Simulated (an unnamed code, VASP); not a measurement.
## RbCaH3: VASP beside the unnamed code

Wanted: the spread between two codes on one cell, functional and k mesh. The cell is taken from a series of runs on this material, whose earlier steps may have relaxed, scaled, displaced or heated it; both programs get it as it stands.

Method: plane waves, with VASP 6.6.1 beside it; HSE06 with D3(BJ), in the unnamed code.

## 1. The starting structure

The structure is cubic, space group Pm-3m (No. 221). The conventional cell has a = 4.486 Å, b = 4.486 Å, c = 4.486 Å, α = 90.00°, β = 90.00°, γ = 90.00°. Nearest to Rb lie 12 H at 3.17 Å. Nearest to Ca lie 6 H at 2.24 Å. Nearest to H lie 2 Ca at 2.24 Å and 8 H at 3.17 Å and 4 Rb at 3.17 Å. Farther neighbours are not listed.

## 2. VASP: single point, HSE06 with D3(BJ)

With cell and atoms fixed, the geometry can't cause a difference; cores, projectors, grids and the points listed under the comparison can.

Lines of VASP's logs that name or quote its potential files are left out.

The run reads the wave functions of an earlier VASP run, which isn't shown here.

INCAR reads:

```
SYSTEM = RbCaH3
PREC = Accurate
ENCUT = 400
EDIFF = 1E-06
NELM = 100
ISMEAR = 0
SIGMA = 0.01
LREAL = .FALSE.
ALGO = Normal
LHFCALC = .TRUE.
AEXX = 0.25
GGA = PE
HFSCREEN = 0.208
IVDW = 12
VDW_S6 = 1
VDW_S8 = 2.31
VDW_A1 = 0.383
VDW_A2 = 5.685
LASPH = .TRUE.
NBANDS = 17
PRECFOCK = Fast
LORBIT = 11
LWAVE = .FALSE.
LCHARG = .FALSE.
KPAR = 8
ISIF = 2
```

POSCAR reads:

```
RbCaH3
1.0
    4.4855465208      0.0000000000      0.0000000000
    0.0000000000      4.4855465208      0.0000000000
    0.0000000000      0.0000000000      4.4855465208
Rb Ca H
1 1 3
Direct
    0.0000000000      0.0000000000      0.0000000000
    0.5000000000      0.5000000000      0.5000000000
    0.0000000000      0.5000000000      0.5000000000
    0.5000000000      0.0000000000      0.5000000000
    0.5000000000      0.5000000000      0.0000000000
```

KPOINTS reads:

```
Automatic mesh
0
Gamma
4 4 4
0 0 0
```

The projector-augmented-wave data sets are Rb_sv, Ca_sv and H (PBE family, release 64).

Launch:

```sh
$ mpirun -np 8 vasp_std
```

Numbers of over 12 decimals in the logs are rounded to 6 here.

The program printed:

```text
[banner, memory and clock lines left out]
running    8 mpi-ranks, on    1 nodes
 distrk:  each k-point on    1 cores,    8 groups
 distr:  one band on    1 cores,    1 groups

 POSCAR found type information on POSCAR RbCaH
 POSCAR found :  3 types and       5 ions
|                                                                             |
|           W    W    AA    RRRRR   N    N  II  N    N   GGGG   !!!           |
|           W    W   A  A   R    R  NN   N  II  NN   N  G    G  !!!           |
|           W    W  A    A  R    R  N N  N  II  N N  N  G       !!!           |
|           W WW W  AAAAAA  RRRRR   N  N N  II  N  N N  G  GGG   !            |
|           WW  WW  A    A  R   R   N   NN  II  N   NN  G    G                |
|           W    W  A    A  R    R  N    N  II  N    N   GGGG   !!!           |
|                                                                             |
|     For optimal performance we recommend to set                             |
|       NCORE = 2 up to number-of-cores-per-socket                            |
|     NCORE specifies how many cores store one orbital (NPAR=cpu/NCORE).      |
|     This setting can greatly improve the performance of VASP for DFT.       |
|     The default, NCORE=1 might be grossly inefficient on modern             |
|     multi-core architectures or massively parallel machines. Do your        |
|     Unfortunately you need to use the default for GW and RPA                |
|     calculations (for HF NCORE is supported but not extensively tested      |
|     yet).                                                                   |
|                                                                             |

 LDA part: xc-table for (Slater+PW92), standard interpolation
 found WAVECAR, reading the header
 POSCAR, INCAR and KPOINTS ok, starting setup
 FFT: planning ... GRIDC
 FFT: planning ... GRID_SOFT
 FFT: planning ... GRID
 reading WAVECAR
 the WAVECAR file was read successfully
 initial charge from wavefunction
 entering main loop
       N       E                     dE             d eps       ncg     rms          rms(c)
DAV:   1    -0.166842426329E+02   -0.16684E+02   -0.45773E-01   395   0.440E+00    0.803E-01
DAV:   2    -0.166890958590E+02   -0.48532E-02   -0.15788E-02   502   0.768E-01    0.520E-01
DAV:   3    -0.166885049254E+02    0.59093E-03   -0.14291E-03   521   0.271E-01    0.321E-01
DAV:   4    -0.166883665918E+02    0.13833E-03   -0.59219E-04   506   0.151E-01    0.198E-01
DAV:   5    -0.166883685992E+02   -0.20075E-05   -0.19767E-04   561   0.735E-02    0.124E-01
DAV:   6    -0.166883779678E+02   -0.93685E-05   -0.33808E-05   433   0.312E-02    0.782E-02
DAV:   7    -0.166883829385E+02   -0.49708E-05   -0.82945E-06   377   0.172E-02    0.496E-02
DAV:   8    -0.166883852193E+02   -0.22808E-05   -0.22544E-06   341   0.112E-02    0.316E-02
DAV:   9    -0.166883863458E+02   -0.11265E-05   -0.84121E-07   335   0.710E-03    0.200E-02
DAV:  10    -0.166883868672E+02   -0.52143E-06   -0.34775E-07   276   0.460E-03
   1 F= -.17585579E+02 E0= -.17585579E+02  d E =-.101406-128
```

OUTCAR, selected parts (step 2):

```text
ion  position               nearest neighbor table
   1  0.000  0.000  0.000-   3 3.17   4 3.17   5 3.17   3 3.17   4 3.17   3 3.17   5 3.17   3 3.17
                             4 3.17   5 3.17   4 3.17   5 3.17   2 3.88   2 3.88   2 3.88   2 3.88
   2  0.500  0.500  0.500-   1 3.88   1 3.88   1 3.88   1 3.88   1 3.88   1 3.88   1 3.88   1 3.88

  LATTYP: Found a simple cubic cell.
 ALAT       =     4.4855465208

 Subroutine GETGRP returns: Found 48 space group operations
 (whereof 48 operations were pure point group operations)

The static configuration has the point symmetry O_h .

 Found     10 irreducible k-points:

   k-points           NKPTS =     10   k-points in BZ     NKDIM =     64   number of bands    NBANDS=     17

   dimension x,y,z NGX =    30 NGY =   30 NGZ =   30
   dimension x,y,z NGXF=    60 NGYF=   60 NGZF=   60

   ENCUT  =  400.0 eV  29.40 Ry    5.42 a.u.   7.31  7.31  7.31*2*pi/ulx,y,z

   NELECT =      22.0000    total number of electrons

 k-points in reciprocal lattice and weights: Automatic mesh
   0.00000000  0.00000000  0.00000000       0.016
   0.25000000  0.00000000  0.00000000       0.094
   0.50000000  0.00000000  0.00000000       0.047
   0.25000000  0.25000000  0.00000000       0.188
   0.50000000  0.25000000  0.00000000       0.188
   0.50000000  0.50000000  0.00000000       0.047
   0.25000000  0.25000000  0.25000000       0.125
   0.50000000  0.25000000  0.25000000       0.188
   0.50000000  0.50000000  0.25000000       0.094
   0.50000000  0.50000000  0.50000000       0.016

  exchange ACFDT corr.  =         0.00000000  see jH, gK, PRB 81, 115126

 average (electrostatic) potential at core
       1 -34.4104       2 -43.4031       3 -29.7230       4 -29.7230       5 -29.7230

 E-fermi :  -1.7488

 k-point     1 :       0.0000    0.0000    0.0000
  band No.  band energies     occupation
    ...
      7     -11.7829      2.00000
      8     -11.7829      2.00000
      9      -4.9464      2.00000
     10      -2.3064      2.00000
     11      -2.3064      2.00000
     12       6.0835      0.00000
     13       6.0835      0.00000
     14       6.0835      0.00000
     15       7.0009      0.00000
     16       7.0327      0.00000
    ...

 k-point     2 :       0.2500    0.0000    0.0000
  band No.  band energies     occupation
    ...
      7     -11.7759      2.00000
      8     -11.7759      2.00000
      9      -4.3999      2.00000
     10      -2.2944      2.00000
     11      -2.1832      2.00000
     12       5.7286      0.00000
     13       5.7486      0.00000
     14       5.7486      0.00000
     15       5.9899      0.00000
     16       6.2772      0.00000
    ...

 k-point     3 :       0.5000    0.0000    0.0000
  band No.  band energies     occupation
    ...
      7     -11.7689      2.00000
      8     -11.7689      2.00000
      9      -3.5507      2.00000
     10      -2.6300      2.00000
     11      -2.0496      2.00000
     12       5.2324      0.00000
     13       5.4973      0.00000
     14       5.4973      0.00000
     15       5.9479      0.00000
     16       6.0520      0.00000
    ...

 Edisp (eV)   -0.89719

  Total      -0.54170    -0.54170    -0.54170    -0.00000    -0.00000     0.00000
  in kB      -9.61664    -9.61664    -9.61664    -0.00000    -0.00000     0.00000
  external pressure =       -9.62 kB  Pullay stress =        0.00 kB

  energy-cutoff  :      400.00
  volume of cell :       90.25
      direct lattice vectors                 reciprocal lattice vectors
     4.485546521  0.000000000  0.000000000     0.222938274  0.000000000  0.000000000
     0.000000000  4.485546521  0.000000000     0.000000000  0.222938274  0.000000000
     0.000000000  0.000000000  4.485546521     0.000000000  0.000000000  0.222938274

 POSITION                                       TOTAL-FORCE (eV/Angst)
 -----------------------------------------------------------------------------------
      0.00000      0.00000      0.00000         0.000000      0.000000      0.000000
      2.24277      2.24277      2.24277         0.000000      0.000000      0.000000
      0.00000      2.24277      2.24277         0.000000      0.000000      0.000000
      2.24277      0.00000      2.24277         0.000000      0.000000      0.000000
      2.24277      2.24277      0.00000         0.000000      0.000000      0.000000
 -----------------------------------------------------------------------------------
    total drift:                                0.000001      0.000001      0.000001

  FREE ENERGIE OF THE ION-ELECTRON SYSTEM (eV)
  ---------------------------------------------------
  free  energy   TOTEN  =       -17.5855787650 eV

  energy  without entropy=      -17.5855787650  energy(sigma->0) =      -17.58557877

 total charge
# of ion       s       p       d       tot
------------------------------------------
    1        1.943   5.410   0.022   7.376
    2        2.042   5.873   0.193   8.107
    3        0.538   0.000   0.000   0.539
    4        0.538   0.000   0.000   0.539
    5        0.538   0.000   0.000   0.539
--------------------------------------------------
tot          5.599  11.285   0.215  17.098

[... 3 further parts left out ...]
```

The run ends at a pressure of -0.96 GPa.

## 3. The unnamed code: single point, HSE06 with D3(BJ)

The unnamed code runs on its default PAW (the set named soft_2) files.

The same cell, functional and mesh now go to the unnamed code.

input.yaml reads:

```yaml
crystal:
  lattice:
    - [4.4855465208, 0.0, 0.0]
    - [0.0, 4.4855465208, 0.0]
    - [0.0, 0.0, 4.4855465208]
  atoms:
    - { symbol: Rb, position: [0.0, 0.0, 0.0] }
    - { symbol: Ca, position: [0.5, 0.5, 0.5] }
    - { symbol: H, position: [0.0, 0.5, 0.5] }
    - { symbol: H, position: [0.5, 0.0, 0.5] }
    - { symbol: H, position: [0.5, 0.5, 0.0] }
kpoints:
  mp_grid: { grid: [4, 4, 4] }
hamiltonian:
  xc: hse06
  dispersion: d3bj
scf:
  occupations: { method: fixed }
  n_extra_bands: 5
  lower_state_search: "off"
  convergence: { dr2_threshold: 1.0e-09 }
output:
  eigenvalues: true
basis:
  ecutwfc: 650
```

Launch:

```sh
$ dft run input.yaml --threads 4 --pin off --max-ram 18432MiB --backend cpu --events-out ev --progress --plain --runs-dir out
```

The program printed:

```text
scf.n_extra_bands = 5 over 11 filled bands (N_el = 22.0): the run solves 16 bands
Engine: dft, aarch64-unknown-linux-gnu
Pseudopotentials: kind: paw
Pseudopotential: Rb, paw, valence charge 9, recommended cutoff 420 eV (normal), Rb.paw
Pseudopotential: Ca, paw, valence charge 10, recommended cutoff 420 eV (normal), Ca.paw
Pseudopotential: H, paw, valence charge 1, recommended cutoff 420 eV (normal), H.paw
Functional definition: HSE06
  parameter a = 0.25
  parameter omega = 0.11/bohr
  exchange = pbe_x - a*pbe_x_sr(omega) + a*exact_x_sr(omega)
  correlation = pbe_c
davidson cushion auto → on  (no smearing: the cushion is to keep the highest requested band from converging to the state above it; pin scf.eigensolver.cushion to override)
Crystal: 5 atoms, lattice volume = 90.250 Å³
Basis set: ecut = 650 eV, 3407 PW (Γ)
Bands: 16, of which v1, the nominal top of the filled ones, is band 11 counted from 1 (10 counted from 0)
Symmetry: 48 space group operations
Space group: Pm-3m (ITA 221), of the structure as read, at distance tolerance 4.5e-5 Å
k-points: 10 of 64
Non-local potential: Rb, projectors of the file, l = 0: 3, l = 1: 2, l = 2: 2
Non-local potential: Ca, projectors of the file, l = 0: 3, l = 1: 2, l = 2: 2
Non-local potential: H, projectors of the file, l = 0: 2, l = 1: 1
PAW form: soft (Blöchl's): semilocal exchange-correlation on the pseudo side does not see the compensation charge
PAW frozen core: Rb, regenerated for the run's functional, and the local potential with it (the file was generated under x = pbe(κ = 0.804, μ = 0.219515), c = pbe(β = 0.066725))
PAW frozen core: Ca, regenerated for the run's functional, and the local potential with it (the file was generated under x = pbe(κ = 0.804, μ = 0.219515), c = pbe(β = 0.066725))
PAW one-centre angular grid: Rb, 110 points (default); XC on 64 Gauss nodes
PAW one-centre angular grid: Ca, 110 points (default); XC on 64 Gauss nodes
PAW one-centre angular grid: H, 110 points (default); XC on 64 Gauss nodes
Initial density: superposition of atomic densities (neutral atoms: chi_scale 0, normalization atom), corrected by the library's trained network
Initial wavefunctions: pseudopotential atomic-orbital guess
Functional: x = pbe(κ = 0.804, μ = 0.219515), c = pbe(β = 0.066725), warm-up for x = pbe(κ = 0.804, μ = 0.219515) + 0.25 (exact − pbe) at short range (hse, ω = 0.207870 Å⁻¹), c = pbe(β = 0.066725); HSE06 as pw.x's `hse` composes it (authors' and Libxc's form: `xc: wpbeh`)
SCF iter   1: F=—  HF=-5134.642576 eV  |F-HF|=—  |Δ(HF+E_count)|=         —  Δρ=1.10e-3  dr2=1.13e-3  ethr=1.77e-3  ⟨swp⟩=12.1  Hψ=935  notcnv=0
preconditioner: auto → none  [insulator: Δε(μ)=3.241 eV  Ē_g=10.663 eV  n_scr=18 (ndim 8)  ℏωp=13.5 eV  f_vac=0.000]
SCF iter   2: F=-5134.643220 eV  HF=-5134.643127 eV  |F-HF|=9.30e-5  |Δ(HF+E_count)|=   5.51e-4  Δρ=5.47e-4  dr2=1.36e-4  ethr=5.12e-6  ⟨swp⟩=5.6  Hψ=620  notcnv=0  defer=5
SCF 1 stopped early in 2 iterations: F = -5134.643220 eV  dr2 = 1.36e-4
  greatest PAW one-centre occupation: 0.995 electrons in one spin orbital (limit 2), on the Ca atom at site 1 (counted from 0), in its partial waves of l = 0
Initial density: handed on by an earlier stage of this run
Initial wavefunctions: those handed on with the density
Functional: x = pbe(κ = 0.804, μ = 0.219515) + 0.25 (exact − pbe) at short range (hse, ω = 0.207870 Å⁻¹), c = pbe(β = 0.066725); HSE06 as pw.x's `hse` composes it (authors' and Libxc's form: `xc: wpbeh`)
Exchange kernel: α = 0.2500, screened, ω = 0.2079 Å⁻¹, Wigner–Seitz truncation, v(0) = 1042.2297 eV·Å³, q-mesh 4×4×4, nearest image of the exchange supercell L = 17.94 Å, pair-density grid 24×24×24, without the augmentation charges, whose exchange is taken in its separable form by FFT convolution over the k-point mesh (sized by the pseudopotential files, 40×40×40 at the most), smooth part of the exact exchange by density-matrix convolution
Frozen-core exchange: fock
SCF iter   1: F=—  HF=-5138.176016 eV  |F-HF|=—  |Δ(HF+E_count)|=         —  Δρ=2.21e-3  dr2=4.95e-3  ethr=6.16e-6  ⟨swp⟩=8.9  Hψ=894  notcnv=0
preconditioner: auto → none  [insulator: Δε(μ)=4.439 eV  Ē_g=12.494 eV  n_scr=18 (ndim 8)  ℏωp=13.5 eV  f_vac=0.000]
SCF iter   2: F=—  HF=-5138.174333 eV  |F-HF|=—  |Δ(HF+E_count)|=   1.68e-3  Δρ=9.27e-4  dr2=7.68e-4  ethr=6.16e-6  ⟨swp⟩=5.3  Hψ=564  notcnv=0
SCF iter   3: F=—  HF=-5138.179690 eV  |F-HF|=—  |Δ(HF+E_count)|=   5.36e-3  Δρ=5.02e-4  dr2=2.59e-4  ethr=1.81e-6  ⟨swp⟩=5.6  Hψ=627  notcnv=0  defer=1
iter 4 solved again at ethr=3.51e-8 eV; its pass at ethr=1.15e-6 eV (dr2=7.72e-6 eV) is discarded
SCF iter   4: F=—  HF=-5138.179635 eV  |F-HF|=—  |Δ(HF+E_count)|=   5.56e-5  Δρ=1.17e-4  dr2=1.75e-5  ethr=3.51e-8  ⟨swp⟩=3.5  Hψ=888  notcnv=0
SCF iter   5: F=—  HF=-5138.179750 eV  |F-HF|=—  |Δ(HF+E_count)|=   1.16e-4  Δρ=7.72e-5  dr2=6.45e-6  ethr=3.51e-8  ⟨swp⟩=5.8  Hψ=619  notcnv=0  defer=1
SCF iter   6: F=-5138.179748 eV  HF=-5138.179748 eV  |F-HF|=1.08e-8  |Δ(HF+E_count)|=   2.23e-6  Δρ=9.53e-6  dr2=2.05e-7  ethr=2.85e-8  ⟨swp⟩=3.8  Hψ=450  notcnv=0
SCF 2 stopped early in 6 iterations: F = -5138.179748 eV  dr2 = 2.05e-7
  greatest PAW one-centre occupation: 0.996 electrons in one spin orbital (limit 2), on the Ca atom at site 1 (counted from 0), in its partial waves of l = 0
hybrid outer 1: dexx = +6.217e-3 eV, tail = 4.71e-6 eV
Exchange kernel: α = 0.2500, screened, ω = 0.2079 Å⁻¹, Wigner–Seitz truncation, v(0) = 1042.2297 eV·Å³, q-mesh 4×4×4, nearest image of the exchange supercell L = 17.94 Å, pair-density grid 24×24×24, without the augmentation charges, whose exchange is taken in its separable form by FFT convolution over the k-point mesh (sized by the pseudopotential files, 40×40×40 at the most), smooth part of the exact exchange by density-matrix convolution
Frozen-core exchange: fock
SCF iter   1: F=—  HF=-5138.179751 eV  |F-HF|=—  |Δ(HF+E_count)|=         —  Δρ=2.85e-5  dr2=4.53e-7  ethr=1.07e-7  ⟨swp⟩=5.2  Hψ=484  notcnv=0
preconditioner: auto → none  [insulator: Δε(μ)=4.445 eV  Ē_g=12.453 eV  n_scr=18 (ndim 8)  ℏωp=13.5 eV  f_vac=0.000]
iter 2 solved again at ethr=1.05e-10 eV; its pass at ethr=1.90e-9 eV (dr2=2.31e-8 eV) is discarded
SCF iter   2: F=—  HF=-5138.179750 eV  |F-HF|=—  |Δ(HF+E_count)|=   1.76e-7  Δρ=1.20e-5  dr2=3.39e-8  ethr=1.05e-10  ⟨swp⟩=2.9  Hψ=882  notcnv=0  defer=1
SCF iter   3: F=—  HF=-5138.179750 eV  |F-HF|=—  |Δ(HF+E_count)|=   1.08e-7  Δρ=3.04e-6  dr2=9.23e-9  ethr=1.05e-10  ⟨swp⟩=6.1  Hψ=567  notcnv=0  defer=8
SCF iter   4: F=-5138.179750 eV  HF=-5138.179750 eV  |F-HF|=0.00e0  |Δ(HF+E_count)|=   4.05e-9  Δρ=2.12e-7  dr2=2.17e-10  ethr=3.94e-11  ⟨swp⟩=4.2  Hψ=483  notcnv=0
SCF 3 converged in 4 iterations: F = -5138.179750 eV  dr2 = 2.17e-10
hybrid outer 2: dexx = +1.444e-7 eV, tail = 1.88e-9 eV, Δε = 6.21e-4 eV (about 1.27e-5 eV left of the loop's levels)
the search or the solves at the SCF's close seem to have found levels that the self-consistency loop had missed (the run counts 4). By its estimate they hold under 1e-12 electrons; where the run keeps them, the occupations were computed again with them
hybrid SCF converged: 2 outer / 10 inner (+2 warm-up), last move |dexx| = 1.44e-7 eV, tail = 1.88e-9 eV
Stability not checked: this state was not tested for a lower state beside it, because the functional holds exact exchange (a hybrid, or Hartree-Fock), whose exchange loop this test does not read (fock_operator; see scf.lower_state_search)
Free energy (F): -5138.179750 eV
Frozen-core exchange: fock
Harris-Foulkes:  -5138.179750 eV  (|F-HF|=0.00e0)
Internal energy: -5138.179750 eV  (E = F + TS)
E sigma→0 (E₀):  -5138.179750 eV
Fermi energy:    1.488274 eV
--- Per-component energies (eV) ---
  E_band       = -291.641383
  E_kinetic    = 511.682915
  E_local      = -1393.664386  (includes V_loc(G=0)·N_el)
  E_nonlocal   = 239.711818
  E_hartree    = 417.566802
  E_xc         = -237.379923
  E_vxc        = -274.143262  (∫ρ·V_xc dr)
  E_exx        = -53.778528  (= α·E_x^exact, valence–valence)
  E_paw        = -3485.892531  (= ΣΔE_a)
  E_vpaw       = -102.805027  (= ΣTr[D̂ρ^β])
  E_aug_tail   = -0.000015  (compensation charges beyond the density's cutoff)
  E_ewald      = -1135.007163
  E_disp       = -0.897412  (pairwise vdW)
  E_core_change = -0.521328  (= ΣΔE_core)
  E_smearing   = -0.000000  (= −TS)
  E_closure    = -0.000000  (closes the sum)
  Σ components = -5138.179750   (vs F -5138.179750, Δ=0.00e0)
--- Band table (eV; the first three rows and the last of 10) ---
  k-point 0: bands = [... 7 lower, -8.3763, -1.5265, 1.1080, 1.1080, 9.4853, 9.4853, 9.4853, 10.4072, ... 1 higher]
  k-point 1: bands = [... 7 lower, -8.3693, -0.9821, 1.1180, 1.2304, 9.1341, 9.1502, 9.1502, 9.4026, ... 1 higher]
  k-point 2: bands = [... 7 lower, -8.3623, -0.1324, 0.7787, 1.3628, 8.6466, 8.8989, 8.8989, 9.3500, ... 1 higher]
  k-point 9: bands = [... 7 lower, -8.5122, 1.2638, 1.2638, 1.2638, 7.4080, 7.4080, 7.4080, 8.7258, ... 1 higher]
```

Run time: 9.3 s. Hardware: 4 threads of Arm Neoverse V2, shared host; peak memory 2.3 GiB.

## 4. Differences

Known differences besides the potentials themselves: exact exchange at q = 0 is treated differently, which shows on coarse meshes; VASP keeps PBE cores, the unnamed code makes them for the functional; fixed occupations in the unnamed code, narrow Gaussian smearing in VASP; the cutoff is 650 eV in the unnamed code and 400 eV in VASP; VASP takes a coarser grid for exact exchange (PRECFOCK = Fast). Total energies have different zeros and are not compared.

Compared:

```csv
quantity,unnamed code,VASP,difference
gap on the k mesh (eV),4.445,4.438,+0.007
```

A gap on the mesh is an upper bound, since the band edges may lie between its points.

## 5. Summary of results

| Item | Value |
| --- | --- |
| difference in gap on the k mesh (single point, HSE06 with D3(BJ)) | 0.0068 eV |

**Reading.** The difference in gap on the k mesh is 0.0068 eV (single point, HSE06 with D3(BJ)), within the 0.08 eV picked in this series as the mark of a large difference. Such differences can come from data sets, numerical settings and the points named under the comparisons, not from the functional's error against experiment.

[Lines on the potential files, build, host, timing and source positions are cut from VASP's logs without a mark.]

[Logs are printed without paths, hosts, clocks, repeated set-up lines and the standing remarks that a program may print on its own settings, such as how far it seeks lower states.]

[Hosts, paths, dates, database ids (printed as entryN), source tags and the programs' standing remarks are cut or masked in the printed files.]

[VASP runs that did not converge can be left out without a line of their own.]
